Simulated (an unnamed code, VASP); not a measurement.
# NdSb: VASP beside the unnamed code, part 2 of 2

Wanted: the spread between two codes on one cell, functional and k mesh. The cell is taken from a series of VASP runs on this material, whose earlier steps may have relaxed, scaled or displaced it; both programs get it as it stands.

VASP 6.6.1 and the unnamed code.

So far. Step 2 (unnamed code: single point, PBE, DFT+U): The run ends at a pressure of 1.49 GPa.

In doubt: a part-filled 4f shell, where there is one, can sit in one of many states, so energies may not be the lowest and differences between runs may mislead; derivatives with an open 4f shell can jump between states, which bears on forces and vibrations.

## (3) VASP: single point, PBE, DFT+U

Level of this step: PBE, DFT+U (Nd f 6 eV), spin-polarised from an antiferromagnetic start; plane waves and PAW (Nd, Sb) (VASP).

The same cell, functional, mesh and smearing now go to VASP, with its own data sets and cutoff.

Lines of VASP's logs that name or quote its potential files are left out.

File INCAR:

```
SYSTEM = NdSb
PREC = Accurate
ENCUT = 410
EDIFF = 1E-06
NELM = 150
ISMEAR = -1
SIGMA = 0.15
LREAL = .FALSE.
ALGO = Normal
GGA = PE
NBANDS = 30
ISPIN = 2
MAGMOM = 3 -3 0 0
LDAU = .TRUE.
LDAUTYPE = 2
LDAUL = 3 -1
LDAUU = 6 0
LDAUJ = 0 0
LDAUPRINT = 1
LASPH = .TRUE.
LMAXMIX = 6
AMIX = 0.2
BMIX = 1E-04
AMIX_MAG = 0.8
BMIX_MAG = 1E-04
LORBIT = 11
LWAVE = .FALSE.
LCHARG = .TRUE.
KPAR = 4
```

File POSCAR:

```
NdSb
1.0
    0.0000000000      3.1690000000      3.1690000000
    3.1690000000      0.0000000000      3.1690000000
    6.3380000000      6.3380000000      0.0000000000
Nd Sb
2 2
Direct
    0.0000000000      0.0000000000      0.0000000000
    0.0000000000      0.0000000000      0.5000000000
    0.5000000000      0.5000000000      0.2500000000
    0.5000000000      0.5000000000      0.7500000000
```

File KPOINTS:

```
Automatic mesh
0
Gamma
12 12 6
0 0 0
```

PAW data sets: Nd and Sb (PBE family, release 64).

On the command line:

```
> mpirun -np 4 vasp_std
```

Numbers of over 12 decimals in the logs are rounded to 6 here.

Output:

```text
[banner, memory and clock lines left out]
running    4 mpi-ranks, on    1 nodes
 distrk:  each k-point on    1 cores,    4 groups
 distr:  one band on    1 cores,    1 groups

 POSCAR found type information on POSCAR NdSb
 POSCAR found :  2 types and       4 ions
 LDA part: xc-table for (Slater+PW92), standard interpolation
|                                                                             |
|           W    W    AA    RRRRR   N    N  II  N    N   GGGG   !!!           |
|           W    W   A  A   R    R  NN   N  II  NN   N  G    G  !!!           |
|           W    W  A    A  R    R  N N  N  II  N N  N  G       !!!           |
|           W WW W  AAAAAA  RRRRR   N  N N  II  N  N N  G  GGG   !            |
|           WW  WW  A    A  R   R   N   NN  II  N   NN  G    G                |
|           W    W  A    A  R    R  N    N  II  N    N   GGGG   !!!           |
|                                                                             |
|     Your reciprocal lattice and k-lattice belong to different lattice       |
|     classes:                                                                |
|                                                                             |
|        The reciprocal lattice is rhombohedral (trigonal),                   |
|        whereas your k-lattice is body-centered cubic.                       |
|                                                                             |
|     Results are often still useful ...                                      |
|                                                                             |

 POSCAR, INCAR and KPOINTS ok, starting setup
 FFT: planning ... GRIDC
 FFT: planning ... GRID_SOFT
 FFT: planning ... GRID
 WAVECAR not read
 entering main loop
       N       E                     dE             d eps       ncg     rms          rms(c)
DAV:   1     0.420229655468E+03    0.42023E+03   -0.11047E+04 12768   0.201E+03
DAV:   2     0.610591702618E+02   -0.35917E+03   -0.34904E+03 16670   0.392E+02
DAV:   3    -0.104371272549E+02   -0.71496E+02   -0.68812E+02 22000   0.226E+02
DAV:   4    -0.161080472243E+02   -0.56709E+01   -0.53548E+01 22422   0.692E+01
DAV:   5    -0.169901807139E+02   -0.88213E+00   -0.82869E+00 22352   0.163E+01    0.489E+01
DAV:   6    -0.299799299726E+02   -0.12990E+02   -0.21438E+02 20970   0.116E+02    0.859E+01
DAV:   7    -0.138779614592E+02    0.16102E+02   -0.55871E+01 22460   0.997E+01    0.429E+01
DAV:   8    -0.148974638171E+02   -0.10195E+01   -0.62536E+00 21774   0.195E+01    0.406E+01
DAV:   9    -0.176160463370E+02   -0.27186E+01   -0.37824E+00 23208   0.198E+01    0.308E+01
DAV:  10    -0.187891955039E+02   -0.11731E+01   -0.18901E+01 22344   0.636E+01    0.191E+01
DAV:  11    -0.212525508709E+02   -0.24634E+01   -0.10904E+00 23466   0.121E+01    0.108E+01
DAV:  12    -0.232602454839E+02   -0.20077E+01   -0.75698E-01 20400   0.151E+01    0.826E+00
DAV:  13    -0.233296222117E+02   -0.69377E-01   -0.93705E-02 23308   0.545E+00    0.848E+00
DAV:  14    -0.234025926053E+02   -0.72970E-01   -0.17841E-02 20998   0.338E+00    0.762E+00
[...]
DAV:  57    -0.231387379578E+02   -0.11517E-04   -0.12742E-05 20810   0.658E-02    0.407E-01
DAV:  58    -0.231386747700E+02    0.63188E-04   -0.57824E-05 22454   0.309E-01    0.167E-01
DAV:  59    -0.231386756110E+02   -0.84099E-06   -0.81872E-05 21938   0.177E-01    0.855E-02
DAV:  60    -0.231386826069E+02   -0.69959E-05   -0.15431E-05 23452   0.112E-01    0.378E-02
DAV:  61    -0.231386864861E+02   -0.38792E-05   -0.23080E-05 22464   0.944E-02    0.142E-02
DAV:  62    -0.231386880155E+02   -0.15294E-05   -0.54846E-06 18854   0.564E-02    0.262E-02
DAV:  63    -0.231386896244E+02   -0.16088E-05   -0.10602E-05 21680   0.551E-02    0.173E-02
DAV:  64    -0.231386901776E+02   -0.55324E-06   -0.82600E-07 10416   0.285E-02
   1 F= -.23138690E+02 E0= -.23079584E+02  d E =-.118212E+00  mag=    -0.0000
```

Parts of OUTCAR (step 3):

```text
ion  position               nearest neighbor table
   1  0.000  0.000  0.000-   4 3.17   3 3.17   4 3.17   3 3.17   4 3.17   3 3.17
   2  0.000  0.000  0.500-   3 3.17   3 3.17   4 3.17   3 3.17   4 3.17   4 3.17
   3  0.500  0.500  0.250-   1 3.17   1 3.17   2 3.17   1 3.17   2 3.17   2 3.17
   4  0.500  0.500  0.750-   2 3.17   1 3.17   2 3.17   1 3.17   2 3.17   1 3.17

  LATTYP: Found a trigonal (rhomboedric) cell.
 ALAT       =     7.7624329949
 COS(alpha) =     0.8333333333

 Subroutine GETGRP returns: Found 12 space group operations
 (whereof 12 operations were pure point group operations)

The static configuration has the point symmetry D_3d.

 Found     98 irreducible k-points:

   k-points           NKPTS =     98   k-points in BZ     NKDIM =     98   number of bands    NBANDS=     30

   dimension x,y,z NGX =    30 NGY =   30 NGZ =   60
   dimension x,y,z NGXF=    60 NGYF=   60 NGZF=  120

   ENCUT  =  410.0 eV  30.13 Ry    5.49 a.u.   7.40  7.40 14.80*2*pi/ulx,y,z

   NELECT =      38.0000    total number of electrons

 k-points in reciprocal lattice and weights: Automatic mesh
   0.00000000  0.00000000  0.00000000       0.001
   0.08333333  0.00000000  0.00000000       0.007
   0.16666667  0.00000000  0.00000000       0.007
   0.25000000  0.00000000  0.00000000       0.007
   0.33333333  0.00000000  0.00000000       0.007
   0.41666667  0.00000000  0.00000000       0.007
   0.50000000  0.00000000  0.00000000       0.003
   0.08333333  0.08333333  0.00000000       0.007
   0.16666667  0.08333333  0.00000000       0.014
[...]
o =  0.9778  v =  0.0000  0.0000  0.0000  0.0000  0.0000  0.0000  0.0000 -0.6304 -0.0000 -0.4882  0.2464  0.3370  0.0007 -0.4359      0.0000  0.0000  0.0000  0.0000  0.0000  0.0000  0.0000  0.0000  0.0000  0.0000  0.0000  0.0000  0.0000  0.0000
  o =  0.9778  v =  0.0000  0.0000  0.0000  0.0000  0.0000  0.0000  0.0000  0.1386 -0.0000  0.1082 -0.7784  0.3694  0.0002 -0.4761      0.0000  0.0000  0.0000  0.0000  0.0000  0.0000  0.0000  0.0000  0.0000  0.0000  0.0000  0.0000  0.0000  0.0000

 average (electrostatic) potential at core
       1 -57.6499       2 -57.6499       3 -86.0648       4 -86.0648

 E-fermi :   5.4765

 spin component 1
 k-point     1 :       0.0000    0.0000    0.0000
  band No.  band energies     occupation
    ...
     12       0.6926      1.00000
     13       0.7193      1.00000
     14       1.8013      1.00000
     15       3.7265      0.99999
     16       3.7265      0.99999
     17       5.9114      0.05217
     18       6.2054      0.00770
     19       6.2123      0.00735
     20       6.2123      0.00735
     21       6.6234      0.00048
    ...

 k-point     2 :       0.0833    0.0000    0.0000
  band No.  band energies     occupation
    ...
     12       0.6941      1.00000
     13       0.7169      1.00000
     14       1.9249      1.00000
     15       3.7193      0.99999
     16       3.7945      0.99999
     17       5.5044      0.45367
     18       5.7280      0.15753
     19       5.7320      0.15401
     20       5.9173      0.05026
     21       6.7448      0.00021
    ...

 k-point     3 :       0.1667    0.0000    0.0000
  band No.  band energies     occupation
    ...
     15       3.7162      0.99999
     16       3.9898      0.99995
     17       4.4870      0.99864
     18       5.0672      0.93869
     19       5.0728      0.93651
     20       5.9238      0.04824
     21       6.8007      0.00015
     22       6.8414      0.00011
     23       6.9322      0.00006
     24       7.0102      0.00004
    ...

 k-point     4 :       0.2500    0.0000    0.0000
  band No.  band energies     occupation
    ...
     15       3.4949      1.00000
     16       3.7784      0.99999
     17       4.2671      0.99968
     18       4.5041      0.99847
     19       4.5340      0.99814
     20       5.9362      0.04457
     21       6.5679      0.00069
     22       6.8608      0.00010
     23       6.9541      0.00005
     24       6.9861      0.00004
    ...

 k-point     5 :       0.3333    0.0000    0.0000
  band No.  band energies     occupation
    ...
     15       3.1920      1.00000
     16       3.9994      0.99995
     17       4.0669      0.99992
     18       4.1085      0.99989
     19       4.6700      0.99540
     20       5.9340      0.04522
     21       6.0788      0.01772
     22       6.8642      0.00010
     23       6.9608      0.00005
     24       6.9797      0.00004
    ...

 k-point     6 :       0.4167    0.0000    0.0000
  band No.  band energies     occupation
    ...
     15       3.4014      1.00000
     16       3.8140      0.99998
     17       3.8165      0.99998
     18       4.5425      0.99803
     19       4.9807      0.96462
     20       5.5569      0.36915
     21       5.9800      0.03368
     22       6.8649      0.00010
     23       6.9630      0.00005
     24       7.0142      0.00004
    ...

  Total        1.1370173      1.1370173      1.1370173      0.0130603     -0.0130603     -0.0130603
  in kB       14.3103732     14.3103732     14.3103732      0.1643749     -0.1643749     -0.1643749
  external PRESSURE =      14.3103732 kB  Pullay stress =       0.0000000 kB

  energy-cutoff  :      410.00
  volume of cell :      127.30
      direct lattice vectors                 reciprocal lattice vectors
     0.000000000  3.169000000  3.169000000    -0.157778479  0.157778479  0.157778479
     3.169000000  0.000000000  3.169000000     0.157778479 -0.157778479  0.157778479
     6.338000000  6.338000000  0.000000000     0.078889240  0.078889240 -0.078889240

 POSITION                                       TOTAL-FORCE (eV/Angst)
 -----------------------------------------------------------------------------------
      0.00000      0.00000      0.00000        -0.000000     -0.000000     -0.000000
      3.16900      3.16900      0.00000        -0.000000      0.000000     -0.000000
      3.16900      3.16900      3.16900        -0.000000     -0.000000      0.000000
      6.33800      6.33800      3.16900         0.000000      0.000000     -0.000000
 -----------------------------------------------------------------------------------
    total drift:                               -0.000000      0.000000      0.000000

  FREE ENERGIE OF THE ION-ELECTRON SYSTEM (eV)
  ---------------------------------------------------
  free  energy   TOTEN  =       -23.1386901776 eV

  energy  without entropy=      -23.0204786469  energy(sigma->0) =      -23.07958441

 total charge
# of ion       s       p       d       f       tot
--------------------------------------------------
    1        1.972   5.361   0.582   3.009  10.924
    2        1.972   5.361   0.582   3.009  10.924
    3        1.125   1.420   0.013   0.000   2.558
    4        1.125   1.420   0.013   0.000   2.558
--------------------------------------------------
tot          6.195  13.561   1.191   6.017  26.964

 magnetization (x)
# of ion       s       p       d       f       tot
--------------------------------------------------
    1       -0.014  -0.112   0.063   2.965   2.902
    2        0.014   0.112  -0.063  -2.965  -2.902
    3        0.000   0.000   0.000   0.000   0.000
    4        0.000   0.000   0.000   0.000   0.000
--------------------------------------------------
tot          0.000   0.000   0.000   0.000   0.000

[... 1 further part left out ...]
```

The run ends at a pressure of 1.43 GPa.

## (4) Side by side

Known differences besides the potentials themselves: U acts on the PAW sphere in VASP and on atomic orbitals in the unnamed code, so only states and trends compare; the data sets hold 58 valence electrons in the unnamed code (default PAW (the set named soft_2) files) and 38 in VASP; the cutoff is 420 eV in the unnamed code and 410 eV in VASP; site moments are counted in spheres of each program's own size. Total energies have different zeros and are not compared.

The two programs side by side:

```
          quantity  unnamed  VASP  difference
    pressure (GPa)    1.49   1.43       +0.06
moment on Nd1 (μB)    3.04   2.90       +0.14
moment on Nd2 (μB)   -3.04  -2.90       -0.14
```

The unnamed code's pressure holds a Pulay correction of 0.03 GPa; VASP's holds none.

## (5) Results

| Item | Value |
| --- | --- |
| difference in moment on Nd1 (single point, PBE, DFT+U) | 0.14 μB |

**Reading.** The difference in moment on Nd1 is 0.14 μB (single point, PBE, DFT+U). How closely two codes agree says nothing of how well the functional describes the real material.

[Lines on the potential files, build, host, timing and source positions are cut from VASP's logs without a mark.]

[Logs are printed without paths, hosts, clocks, repeated set-up lines and the standing remarks that a program may print on its own settings, such as how far it seeks lower states.]

[Hosts, paths, dates, database ids (printed as entryN), source tags and the programs' standing remarks are cut or masked in the printed files.]
